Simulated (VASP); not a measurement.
# Local probes of CsSnBr3

Aim: the field gradients that the nuclei of CsSnBr3 feel, by functional. The cell has space group Pm-3m, a computed entry that need not be the common form of this compound. The start is a computed cell from the Materials Project.

Main program and level: VASP 6.6.1; PBEsol; plane waves and PAW (Cs_sv, Sn_d, Br), in the first sound run; inputs show where later runs differ.

Report form: the programs' logs are mostly left out.

## (1) Set-up

It takes space group Pm-3m (No. 221, cubic). Conventional cell: a = 5.839 Å, b = 5.839 Å, c = 5.839 Å, α = 90.00°, β = 90.00°, γ = 90.00°. Nearest to Cs lie 12 Br at 4.13 Å. Sn has 6 Br at 2.92 Å nearest. Br has 2 Sn at 2.92 Å and 4 Cs at 4.13 Å nearest. Farther neighbours and most contacts between anions are not listed.

Coordinates:

```
Cs Sn Br
1.0
     5.83901    0.00000    0.00000
     0.00000    5.83901    0.00000
     0.00000    0.00000    5.83901
Cs Sn Br
1 1 3
Direct
  0.00000 0.00000 0.00000
  0.50000 0.50000 0.50000
  0.50000 0.00000 0.50000
  0.50000 0.50000 0.00000
  0.00000 0.50000 0.50000
```

## (2) Relaxation

The atoms are relaxed first inside the given cell, which is kept (ISIF = 2), since local probes depend on the positions.

The input, INCAR:

```
SYSTEM = CsSnBr3
PREC = Accurate
ENCUT = 400
EDIFF = 1E-06
NELM = 100
ISMEAR = 0
SIGMA = 0.05
LREAL = .FALSE.
ALGO = Normal
GGA = PS
NBANDS = 28
LWAVE = .FALSE.
LCHARG = .FALSE.
KPAR = 2
IBRION = 2
NSW = 60
ISIF = 2
EDIFFG = -0.01
```

The input, POSCAR:

```
CsSnBr3
1.0
    5.8390056100      0.0000000000      0.0000000000
    0.0000000000      5.8390056100      0.0000000000
    0.0000000000      0.0000000000      5.8390056100
Cs Sn Br
1 1 3
Direct
    0.0000000000      0.0000000000      0.0000000000
    0.5000000000      0.5000000000      0.5000000000
    0.5000000000      0.0000000000      0.5000000000
    0.5000000000      0.5000000000      0.0000000000
    0.0000000000      0.5000000000      0.5000000000
```

The input, KPOINTS:

```
Automatic mesh
0
Gamma
4 4 4
0 0 0
```

PAW data sets: Cs_sv, Sn_d and Br (PBE family, release 64).

On the command line:

```sh
mpirun -np 2 vasp_std
```

Elapsed: 36 s, on 2 MPI ranks of AMD EPYC 7R43, shared host; peak memory 0.44 GiB.

The PAW data sets were made with PBE, which is usual practice but a small mismatch for other functionals. The run keeps the 48 symmetry operations of its start, so it cannot find a distortion of lower symmetry.

The forces vanish from the start, and no atom moves.

Numbers from this step:

| Item | Value |
| --- | --- |
| free energy (TOTEN) | -16.74 eV |
| Fermi energy | 2.248 eV |
| pressure | -0.6483 GPa |

The forces stay under 1e-4 eV/Å.

## (3) Local probes at LDA

This step: LDA; plane waves and PAW (Cs_sv, Sn_d, Br) (VASP 6.6.1).

Field gradients probe the charge near the nuclei, so LASPH is on and the cutoff is at least 1.4 times the default of the data sets; this run is at LDA.

The input, INCAR:

```
SYSTEM = CsSnBr3
PREC = Accurate
ENCUT = 400
EDIFF = 1E-07
NELM = 100
ISMEAR = -1
SIGMA = 0.05
LREAL = .FALSE.
ALGO = Normal
GGA = CA
NBANDS = 28
LORBIT = 11
LWAVE = .FALSE.
LCHARG = .FALSE.
KPAR = 2
LEFG = .TRUE.
ICORELEVEL = 1
LASPH = .TRUE.
```

POSCAR is that of step 2.

The input, KPOINTS:

```
Automatic mesh
0
Gamma
5 5 5
0 0 0
```

On the command line:

```sh
mpirun -np 2 vasp_std
```

It took 30 s on 2 MPI ranks; peak memory 0.35 GiB.

The PAW data sets were made with PBE, though LDA sets exist; this is a small mismatch.

Numbers from this step:

```yaml
free_energy_toten: -17.93 eV
fermi_energy: 1.769 eV
pressure: -2.008 GPa
```

Electric field gradients, by row:

```
atom  Vxx (V/Å²)  Vyy (V/Å²)  Vzz (V/Å²)  asymmetry
 Cs1           0           0           0          -
 Sn2           0           0           0          -
 Br3      -119.3      -119.3       238.6          0
 Br4      -119.3      -119.3       238.6          0
 Br5      -119.3      -119.3       238.6          0
```

The largest gradient is 238.6 V/Å², at Br3.

## (4) Changed settings

A run with a slip in its input follows, to show how it looks in the output.

Edit INCAR of step 3 so:

```diff
@@ -4,4 +4,3 @@
 EDIFF = 1E-07
-NELM = 100
-ISMEAR = -1
+NELM = 74
 SIGMA = 0.05
@@ -18 +17,2 @@
 LASPH = .TRUE.
+ISMEER = 0
```

POSCAR is that of step 3.

KPOINTS is that of step 3.

On the command line:

```sh
mpirun -np 2 vasp_std
```

Wall time 37 s (2 MPI ranks); peak memory 0.36 GiB.

The run ended without an error. Its largest |Vzz| is 238.564 V/Å², against 238.564 in the first run. The slip: misspelt tag. It isn't used below.

## (5) Local probes at PBE

This step: PBE; plane waves and PAW (Cs_sv, Sn_d, Br) (VASP 6.6.1).

Field gradients probe the charge near the nuclei, so LASPH is on and the cutoff is at least 1.4 times the default of the data sets; this run is at PBE.

Edit INCAR of step 4 so:

```diff
@@ -4,3 +4,4 @@
 EDIFF = 1E-07
-NELM = 74
+NELM = 100
+ISMEAR = -1
 SIGMA = 0.05
@@ -8,3 +9,3 @@
 ALGO = Normal
-GGA = CA
+GGA = PE
 NBANDS = 28
@@ -17,2 +18 @@
 LASPH = .TRUE.
-ISMEER = 0
```

POSCAR is that of step 4.

KPOINTS is that of step 4.

On the command line:

```sh
mpirun -np 2 vasp_std
```

It took 41 s on 2 MPI ranks; peak memory 0.44 GiB.

Numbers from this step:

| Item | Value |
| --- | --- |
| free energy (TOTEN) | -15.85 eV |
| Fermi energy | 2.186 eV |
| pressure | 0.4692 GPa |

Electric field gradients, by row:

```
atom  Vxx (V/Å²)  Vyy (V/Å²)  Vzz (V/Å²)  asymmetry
 Cs1           0           0           0          -
 Sn2           0           0           0          -
 Br3      -120.1      -120.1       240.2          0
 Br4      -120.1      -120.1       240.2          0
 Br5      -120.1      -120.1       240.2          0
```

The largest gradient is 240.2 V/Å², at Br3.

The run ends at a pressure of 0.47 GPa.

## (6) Local probes at PBEsol

This step: PBEsol; plane waves and PAW (Cs_sv, Sn_d, Br) (VASP 6.6.1).

Field gradients probe the charge near the nuclei, so LASPH is on and the cutoff is at least 1.4 times the default of the data sets; this run is at PBEsol.

Edit INCAR of step 5 so:

```diff
@@ -9,3 +9,3 @@
 ALGO = Normal
-GGA = PE
+GGA = PS
 NBANDS = 28
```

POSCAR is that of step 5.

KPOINTS is that of step 5.

On the command line:

```sh
mpirun -np 2 vasp_std
```

Wall time 39 s (2 MPI ranks); peak memory 0.44 GiB.

This step gave:

- free energy (TOTEN): -16.82 eV
- Fermi energy: 2.013 eV
- pressure: -0.9190 GPa

Electric field gradients, by row:

```
atom  Vxx (V/Å²)  Vyy (V/Å²)  Vzz (V/Å²)  asymmetry
 Cs1           0           0           0          -
 Sn2           0           0           0          -
 Br3      -122.1      -122.1       244.1          0
 Br4      -122.1      -122.1       244.1          0
 Br5      -122.1      -122.1       244.1          0
```

The largest gradient is 244.1 V/Å², at Br3.

The run ends at a pressure of -0.92 GPa.

## (7) Summary

This step: electric field gradients, LDA, PBE, PBEsol; plane waves and PAW (VASP 6.6.1).

This step runs nothing: it gathers the runs above.

Cost is wall time times ranks on a shared host. EFG, by row:

```
functional  Vzz Cs1 (V/Å²)  Vzz Sn2 (V/Å²)  Vzz Br3 (V/Å²)  cost (core minutes)
       LDA               0               0           238.6                    1
       PBE               0               0           240.2                 1.37
    PBEsol               0               0           244.1                  1.3
```

## (8) What came out

- LDA: largest |Vzz| 239 V/Å²
- PBE: largest |Vzz| 240 V/Å²
- PBEsol: largest |Vzz| 244 V/Å²

The largest field gradient is that at Br3, Vzz = 239 V/Å² at LDA, with an asymmetry of 0.00. On that site the functionals span 239 to 244 V/Å², at costs of 1 to 1.4 core minutes. For isotopes with a quadrupole moment, the coupling follows from Vzz times that moment. Not tabulated here, as repeats of values shown or as unfit to read for their mesh, reference level or band range: gaps (changed settings, local probes, relaxation); core levels (changed settings, local probes).

[Lines on the potential files, build, host, timing and source positions are cut from VASP's logs without a mark.]

[Logs are printed without paths, hosts, clocks, repeated set-up lines and the standing remarks that a program may print on its own settings, such as how far it seeks lower states.]

[Hosts, paths, dates, database ids (printed as entryN), source tags and the programs' standing remarks are cut or masked in the printed files.]
